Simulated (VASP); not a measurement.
# GaP (F-43m) in VASP: a series of runs, part 2 of 2

VASP 6.6.1.

**4. Single point, LDA (hydrostatic strain +1%)**

INCAR

```
SYSTEM = GaP
  ALGO = Normal
  EDIFF = 1E-7
  ENCUT = 520
  GGA = CA
  ISIF = 2
  ISMEAR = 0
  LASPH = .True.
  LCHARG = .False.
  LREAL = .False.
  LUSENCCL = .False.
  LWAVE = .False.
  NBANDS = 16
  NELM = 60
  PREC = Accurate
  SIGMA = 0.01
```

KPOINTS

```
k-points
0
Gamma
  6 6 6
  0 0 0
```

POSCAR

```
GaP
1.0
    0.0000000000      2.7525025000      2.7525025000
    2.7525025000      0.0000000000      2.7525025000
    2.7525025000      2.7525025000      0.0000000000
Ga P
1 1
Direct
    0.0000000000      0.0000000000      0.0000000000
    0.7500000000      0.7500000000      0.7500000000
```

Potentials or basis: VASP PAW LDA potentials, release 64 (Ga_d, P).

Started as:

```bash
$ cat potpaw_LDA.64/Ga_d/POTCAR potpaw_LDA.64/P/POTCAR > POTCAR
$ mpirun -np 1 vasp_std > vasp.out
```

OUTCAR:

```text
SYSTEM = GaP
   EDIFF = 1E-7
   ENCUT = 520
   GGA = CA
   ISIF = 2
   ISMEAR = 0
   LASPH = .True.
   LREAL = .False.
   NELM = 60
   PREC = Accurate

 ion  position               nearest neighbor table
   1  0.000  0.000  0.000-   2 2.38   2 2.38   2 2.38   2 2.38
   2  0.750  0.750  0.750-   1 2.38   1 2.38   1 2.38   1 2.38

  LATTYP: Found a face centered cubic cell.
 ALAT       =     5.5050050000

  Lattice vectors:

 A1 = (   0.0000000000,   2.7525025000,   2.7525025000)
 A2 = (   2.7525025000,   0.0000000000,   2.7525025000)
 A3 = (   2.7525025000,   2.7525025000,   0.0000000000)

Analysis of symmetry for initial positions (statically):
=====================================================================
 Subroutine PRICEL returns:
 Original cell was already a primitive cell.

 Routine SETGRP: Setting up the symmetry group for a
 face centered cubic supercell.

 Subroutine GETGRP returns: Found 24 space group operations
 (whereof 24 operations were pure point group operations)
 out of a pool of 48 trial point group operations.

The static configuration has the point symmetry T_d .

Analysis of symmetry for dynamics (positions and initial velocities):
=====================================================================
 Subroutine PRICEL returns:
 Original cell was already a primitive cell.

 Routine SETGRP: Setting up the symmetry group for a
 face centered cubic supercell.

 Subroutine GETGRP returns: Found 24 space group operations
 (whereof 24 operations were pure point group operations)
 out of a pool of 48 trial point group operations.

The dynamic configuration has the point symmetry T_d .

 Subroutine INISYM returns: Found 24 space group operations
 (whereof 24 operations are pure point group operations),
 and found     1 'primitive' translations

----------------------------------------------------------------------------------------

                                     Primitive cell

  volume of cell :      41.7074

  direct lattice vectors                    reciprocal lattice vectors
     0.000000000  2.752502500  2.752502500    -0.181652878  0.181652878  0.181652878
     2.752502500  0.000000000  2.752502500     0.181652878 -0.181652878  0.181652878
     2.752502500  2.752502500  0.000000000     0.181652878  0.181652878 -0.181652878

  length of vectors
     3.892626366  3.892626366  3.892626366     0.314632014  0.314632014  0.314632014

  position of ions in fractional coordinates (direct lattice)
     0.000000000  0.000000000  0.000000000
     0.750000000  0.750000000  0.750000000

  ion indices of the primitive-cell ions
   primitive index   ion index
                 1           1
                 2           2

----------------------------------------------------------------------------------------

 KPOINTS: k-points

Automatic generation of k-mesh.
 Grid dimensions read from file:
 generate k-points for:    6    6    6

 Generating k-lattice:

  Cartesian coordinates                     Fractional coordinates (reciprocal lattice)
    -0.030275480  0.030275480  0.030275480     0.166666667  0.000000000  0.000000000
     0.030275480 -0.030275480  0.030275480     0.000000000  0.166666667  0.000000000
     0.030275480  0.030275480 -0.030275480     0.000000000  0.000000000  0.166666667

  Length of vectors
     0.052438669  0.052438669  0.052438669

  Shift w.r.t. Gamma in fractional coordinates (k-lattice)
     0.000000000  0.000000000  0.000000000

 Subroutine IBZKPT returns following result:
 ===========================================

 Found     16 irreducible k-points:

 Following reciprocal coordinates:
            Coordinates               Weight
  0.000000  0.000000  0.000000      1.000000
  0.166667  0.000000  0.000000      8.000000
  0.333333  0.000000  0.000000      8.000000
  0.500000  0.000000  0.000000      4.000000
  0.166667  0.166667  0.000000      6.000000
  0.333333  0.166667  0.000000     24.000000
[... 8 lines left out ...]
 -0.333333  0.333333  0.166667     24.000000
 -0.333333  0.500000  0.166667     12.000000
   k-points           NKPTS =     16   k-points in BZ     NKDIM =     16   number of bands    NBANDS=     16
   number of dos      NEDOS =    301   number of ions     NIONS =      2
   total plane-waves  NPLWV =  27000
   dimension x,y,z NGX =    30 NGY =   30 NGZ =   30
   dimension x,y,z NGXF=    60 NGYF=   60 NGZF=   60
   ions per type =               1   1
   NGX,Y,Z   is equivalent  to a cutoff of  12.81, 12.81, 12.81 a.u.
   NGXF,Y,Z  is equivalent  to a cutoff of  25.62, 25.62, 25.62 a.u.
 SYSTEM =  GaP
   PREC   = accura    normal or accurate (medium, high low for compatibility)
   ISTART =      0    job   : 0-new  1-cont  2-samecut
   ICHARG =      2    charge: 1-file 2-atom 10-const
   ISPIN  =      1    spin polarized calculation?
   LNONCOLLINEAR =      F non collinear calculations
   LSORBIT =      F    spin-orbit coupling
   LASPH  =      T    aspherical Exc in radial PAW
   ENCUT  =  520.0 eV  38.22 Ry    6.18 a.u.   7.24  7.24  7.24*2*pi/ulx,y,z
   NELM   =     60;   NELMIN=  2; NELMDL= -5     # of ELM steps
   EDIFF  = 0.1E-06   stopping-criterion for ELM
   LREAL  =      F    real-space projection
   EDIFFG = 0.1E-05   stopping-criterion for IOM
   NSW    =      0    number of steps for IOM
   IBRION =     -1    ionic relax: 0-MD 1-quasi-New 2-CG
   NFREE  =      0    steps in history (QN), initial steepest desc. (CG)
   ISIF   =      2    stress and relaxation
   ISYM   =      2    0-nonsym 1-usesym 2-fastsym
   POTIM  = 0.5000    time-step for ionic-motion
   TEBEG  =    0.0;   TEEND  =   0.0 temperature during run
   PSTRESS=    0.0 pullay stress
   NELECT =      18.0000    total number of electrons
   NUPDOWN=      -1.0000    fix difference up-down
   EMIN   =  10.00;   EMAX   =-10.00  energy-range for DOS
   EFERMI =   0.00;   METHOD = LEGACY
   ISMEAR =     0;   SIGMA  =   0.01  broadening in eV -4-tet -1-fermi 0-gaus
   EFERMI_NEDOS =   21; number of points for ismear=-14 and -15
   IALGO  =     38    algorithm
   IMIX   =      4    mixing-type and parameters
     AMIX     =   0.40;   BMIX     =  1.00
     AMIX_MAG =   1.60;   BMIX_MAG =  1.00
  volume/ion in A,a.u.               =      20.85       140.73
  Fermi-wavevector in a.u.,A,eV,Ry     =   1.237166  2.337905 20.824798  1.530579
  Thomas-Fermi vector in A             =   2.371744
   LORBIT       =      0    0 simple, 1 ext, 2 COOP (PROOUT), +10 PAW based schemes
   GGA     = CA    functional components
   LHFCALC =     F    Hartree Fock is set to
   AEXX    =    0.0000 exact exchange contribution
   IVDW    =     0    specifies the selected vdW correction
   LEPSILON=     F    determine dielectric tensor
   LRPA    =     F    only Hartree local field effects (RPA)
 non-spin polarized calculation
 Gauss-broadening in eV      SIGMA  =   0.01
  energy-cutoff  :      520.00
  volume of cell :       41.71
 maximum number of plane-waves:      1158
 NGX is ok and might be reduce to    30
   NGX = 15   NGY = 15   NGZ = 15

 number of electron      18.0000003 magnetization

 Free energy of the ion-electron system (eV)
  ---------------------------------------------------
  ext. energy  EPLUGINS =         0.00000000
  ---------------------------------------------------
  free energy    TOTEN  =       -10.39633962 eV

  energy without entropy =      -10.39633962  energy(sigma->0) =      -10.39633962

 E-fermi :   4.2692     XC(G=0): -10.0302

 val. band max:        4.2098793654   @ k =   0.0000   0.0000   0.0000
 cond. band min:       5.5995943478   @ k =   0.0000   0.0000   0.0000
 fundamental gap:      1.3897149823
 Fermi energy:         4.2691799627

 k-point     1 :       0.0000    0.0000    0.0000
  band No.  band energies     occupation
      1     -10.4553      2.00000
      2     -10.4553      2.00000
      3     -10.4553      2.00000
      4     -10.3660      2.00000
      5     -10.3660      2.00000
      6      -8.0811      2.00000
[... 8 lines left out ...]
     15      13.9595      0.00000
     16      13.9595      0.00000
[... 267 lines left out ...]
 k-point    16 :      -0.3333    0.5000    0.1667
  band No.  band energies     occupation
      1     -10.5422      2.00000
      2     -10.4150      2.00000
      3     -10.4013      2.00000
      4     -10.3844      2.00000
      5     -10.3542      2.00000
      6      -5.1488      2.00000
[... 8 lines left out ...]
     15      15.9256      0.00000
     16      17.5762      0.00000

------------------------ aborting loop because EDIFF is reached ----------------------------------------

  FORCE on cell =-STRESS in cart. coord.  units (eV):
  Direction    XX          YY          ZZ          XY          YZ          ZX
  --------------------------------------------------------------------------------------
  -------------------------------------------------------------------------------------
  Total       -1.2483960     -1.2483960     -1.2483960     -0.0000000      0.0000000      0.0000000
  in kB      -47.9567563    -47.9567563    -47.9567563     -0.0000000      0.0000000      0.0000000
  external PRESSURE =     -47.9567563 kB  Pullay stress =       0.0000000 kB

 VOLUME and BASIS-vectors are now :
 -----------------------------------------------------------------------------
  energy-cutoff  :      520.00
  volume of cell :       41.71
      direct lattice vectors                 reciprocal lattice vectors
     0.000000000  2.752502500  2.752502500    -0.181652878  0.181652878  0.181652878
     2.752502500  0.000000000  2.752502500     0.181652878 -0.181652878  0.181652878
     2.752502500  2.752502500  0.000000000     0.181652878  0.181652878 -0.181652878

 POSITION                                       TOTAL-FORCE (eV/Angst)
 -----------------------------------------------------------------------------------
      0.00000      0.00000      0.00000         0.000000      0.000000      0.000000
      4.12875      4.12875      4.12875        -0.000000     -0.000000     -0.000000
 -----------------------------------------------------------------------------------
    total drift:                                0.000000      0.000000     -0.000000

  FREE ENERGIE OF THE ION-ELECTRON SYSTEM (eV)
  ---------------------------------------------------
  free  energy   TOTEN  =       -10.3963396246 eV

  energy  without entropy=      -10.3963396246  energy(sigma->0) =      -10.39633962
```

OSZICAR:

```text
N       E                     dE             d eps       ncg     rms          rms(c)
DAV:   1     0.774379659926E+02    0.77438E+02   -0.91899E+03   528   0.160E+03
DAV:   2    -0.430761562355E+01   -0.81746E+02   -0.78022E+02   592   0.304E+02
DAV:   3    -0.106074134319E+02   -0.62998E+01   -0.62738E+01   632   0.648E+01
DAV:   4    -0.107059420174E+02   -0.98529E-01   -0.98508E-01   640   0.889E+00
DAV:   5    -0.107080114913E+02   -0.20695E-02   -0.20694E-02   648   0.115E+00    0.417E+00
DAV:   6    -0.104459115960E+02    0.26210E+00   -0.35845E-01   800   0.990E+00    0.266E+00
DAV:   7    -0.104012791069E+02    0.44632E-01   -0.77361E-02   672   0.189E+00    0.101E+00
DAV:   8    -0.103963521368E+02    0.49270E-02   -0.11006E-02   592   0.114E+00    0.165E-01
DAV:   9    -0.103963287660E+02    0.23371E-04   -0.97835E-04   768   0.418E-01    0.659E-02
DAV:  10    -0.103963331707E+02   -0.44046E-05   -0.50741E-05   680   0.739E-02    0.297E-02
DAV:  11    -0.103963398771E+02   -0.67065E-05   -0.93669E-06   632   0.466E-02    0.698E-03
DAV:  12    -0.103963396552E+02    0.22195E-06   -0.57078E-07   600   0.767E-03    0.502E-03
DAV:  13    -0.103963396246E+02    0.30573E-07   -0.21866E-07   648   0.430E-03
   1 F= -.10396340E+02 E0= -.10396340E+02  d E =-.418574E-19
```

It took 25 s on 1 × NVIDIA H100 80GB with 1 thread of AMD EPYC 7R13 (Zen 3), shared host; peak memory 1.3 GiB.

Results:

```yaml
Free_energy: -10.3963 eV
Pressure: -4.8 GPa
Band_gap_on_the_k_mesh: 1.39 eV, direct
```

A k mesh can miss the band edges.

**5. Single point, LDA (hydrostatic strain +2%)**

INCAR

```
PREC = Accurate ; ENCUT = 520
EDIFF = 1E-7 ; ISMEAR = 0
SIGMA = 0.01 ; LREAL = F
LASPH = T ; NELM = 60
ALGO = Normal ; ISIF = 2
LWAVE = F ; LCHARG = F
GGA = CA ; NBANDS = 16
LUSENCCL = F
```

KPOINTS

```
Automatic mesh
0
Gamma
  6 6 6
```

POSCAR

```
GaP
1.0
    0.0000000000      2.7797550000      2.7797550000
    2.7797550000      0.0000000000      2.7797550000
    2.7797550000      2.7797550000      0.0000000000
Ga P
1 1
Direct
    0.0000000000      0.0000000000      0.0000000000
    0.7500000000      0.7500000000      0.7500000000
```

Potentials or basis: VASP PAW LDA potentials, release 64 (Ga_d, P).

Started as:

```bash
$ cat potpaw_LDA.64/Ga_d/POTCAR potpaw_LDA.64/P/POTCAR > POTCAR
$ mpirun -np 1 vasp_std > vasp.out
```

OUTCAR:

```text
PREC = Accurate
   ENCUT = 520
   EDIFF = 1E-7
   ISMEAR = 0
   LREAL = F
   LASPH = T
   NELM = 60
   ISIF = 2
   GGA = CA

 ion  position               nearest neighbor table
   1  0.000  0.000  0.000-   2 2.41   2 2.41   2 2.41   2 2.41
   2  0.750  0.750  0.750-   1 2.41   1 2.41   1 2.41   1 2.41

  LATTYP: Found a face centered cubic cell.
 ALAT       =     5.5595100000

  Lattice vectors:

 A1 = (   0.0000000000,   2.7797550000,   2.7797550000)
[... 481 lines left out ...]
------------------------ aborting loop because EDIFF is reached ----------------------------------------

  FORCE on cell =-STRESS in cart. coord.  units (eV):
  Direction    XX          YY          ZZ          XY          YZ          ZX
  --------------------------------------------------------------------------------------
  -------------------------------------------------------------------------------------
  Total       -1.7857186     -1.7857186     -1.7857186     -0.0000000     -0.0000000      0.0000000
  in kB      -66.5999734    -66.5999734    -66.5999734     -0.0000000     -0.0000000      0.0000000
  external PRESSURE =     -66.5999734 kB  Pullay stress =       0.0000000 kB

 VOLUME and BASIS-vectors are now :
 -----------------------------------------------------------------------------
  energy-cutoff  :      520.00
  volume of cell :       42.96
      direct lattice vectors                 reciprocal lattice vectors
     0.000000000  2.779755000  2.779755000    -0.179871967  0.179871967  0.179871967
     2.779755000  0.000000000  2.779755000     0.179871967 -0.179871967  0.179871967
     2.779755000  2.779755000  0.000000000     0.179871967  0.179871967 -0.179871967

 POSITION                                       TOTAL-FORCE (eV/Angst)
 -----------------------------------------------------------------------------------
      0.00000      0.00000      0.00000         0.000000     -0.000000     -0.000000
      4.16963      4.16963      4.16963        -0.000000      0.000000      0.000000
 -----------------------------------------------------------------------------------
    total drift:                                0.000000      0.000000      0.000000

  FREE ENERGIE OF THE ION-ELECTRON SYSTEM (eV)
  ---------------------------------------------------
  free  energy   TOTEN  =       -10.3514304519 eV

  energy  without entropy=      -10.3514304519  energy(sigma->0) =      -10.35143045
```

OSZICAR:

```text
N       E                     dE             d eps       ncg     rms          rms(c)
DAV:   1     0.799969445015E+02    0.79997E+02   -0.91042E+03   520   0.154E+03
DAV:   2    -0.394487376052E+01   -0.83942E+02   -0.79368E+02   568   0.307E+02
DAV:   3    -0.105403600657E+02   -0.65955E+01   -0.65684E+01   648   0.663E+01
DAV:   4    -0.106495304874E+02   -0.10917E+00   -0.10915E+00   632   0.915E+00
DAV:   5    -0.106515580531E+02   -0.20276E-02   -0.20273E-02   656   0.113E+00    0.403E+00
DAV:   6    -0.103980877231E+02    0.25347E+00   -0.35548E-01   776   0.956E+00    0.256E+00
DAV:   7    -0.103564476912E+02    0.41640E-01   -0.72013E-02   696   0.178E+00    0.987E-01
DAV:   8    -0.103514332312E+02    0.50145E-02   -0.10439E-02   600   0.110E+00    0.144E-01
DAV:   9    -0.103514171342E+02    0.16097E-04   -0.95888E-04   792   0.420E-01    0.686E-02
DAV:  10    -0.103514237301E+02   -0.65959E-05   -0.45667E-05   632   0.652E-02    0.317E-02
DAV:  11    -0.103514306652E+02   -0.69351E-05   -0.88687E-06   640   0.456E-02    0.639E-03
DAV:  12    -0.103514304750E+02    0.19022E-06   -0.57317E-07   560   0.682E-03    0.454E-03
DAV:  13    -0.103514304519E+02    0.23081E-07   -0.18889E-07   672   0.399E-03
   1 F= -.10351430E+02 E0= -.10351430E+02  d E =-.783368E-25
```

stdout:

```text
Offloading initialized ...    1 GPUs detected
 POSCAR found type information on POSCAR GaP
 POSCAR found :  2 types and       2 ions
 scaLAPACK will be used selectively (only on CPU)
 LDA part: xc-table for (Slater(with rela. corr.)+CA(PZ))
 , standard interpolation
 POSCAR, INCAR and KPOINTS ok, starting setup
 FFT: planning ... GRIDC
 FFT: planning ... GRID_SOFT
 FFT: planning ... GRID
 WAVECAR not read
 entering main loop
```

It took 23 s on 1 × NVIDIA H100 80GB with 1 thread of AMD EPYC 7R13 (Zen 3), shared host; peak memory 1.2 GiB.

Results:

| Quantity | Value |
| --- | --- |
| Free energy | -10.3514 eV |
| Pressure | -6.7 GPa |
| Band gap on the k mesh | 1.15 eV, direct |

Levels at points of the mesh, in eV from the valence-band top:
| k point | band 6 | band 7 | band 8 | band 9 | band 10 | band 11 | band 12 | band 13 |
| --- | --- | --- | --- | --- | --- | --- | --- | --- |
| (0.00, 0.00, 0.00) | -12.08 | 0.00 | 0.00 | 0.00 | 1.15 | 3.79 | 3.79 | 3.79 |
| (0.50, 0.00, 0.00) | -10.18 | -6.39 | -1.05 | -1.05 | 1.33 | 4.63 | 4.63 | 7.91 |
| (0.50, 0.50, 0.00) | -9.34 | -6.58 | -2.51 | -2.51 | 1.60 | 1.72 | 10.00 | 10.00 |

**6. The runs side by side**

| cell | gap on the mesh (eV) | pressure (GPa) |
| --- | --- | --- |
| hydrostatic strain -1% | 1.43 | -0.1 |
| hydrostatic strain -2% | 1.36 | 2.8 |
| hydrostatic strain +1% | 1.39 | -4.8 |
| hydrostatic strain +2% | 1.15 | -6.7 |

Alike in all rows: task single point; level LDA; potentials or basis VASP PAW LDA potentials, release 64 (Ga_d, P); no spin polarisation; k mesh 6 × 6 × 6; cutoff (eV) 520; smearing gaussian 0.01 eV.

Total energies depend on the potentials used, so only differences within one code and one set of settings carry meaning.
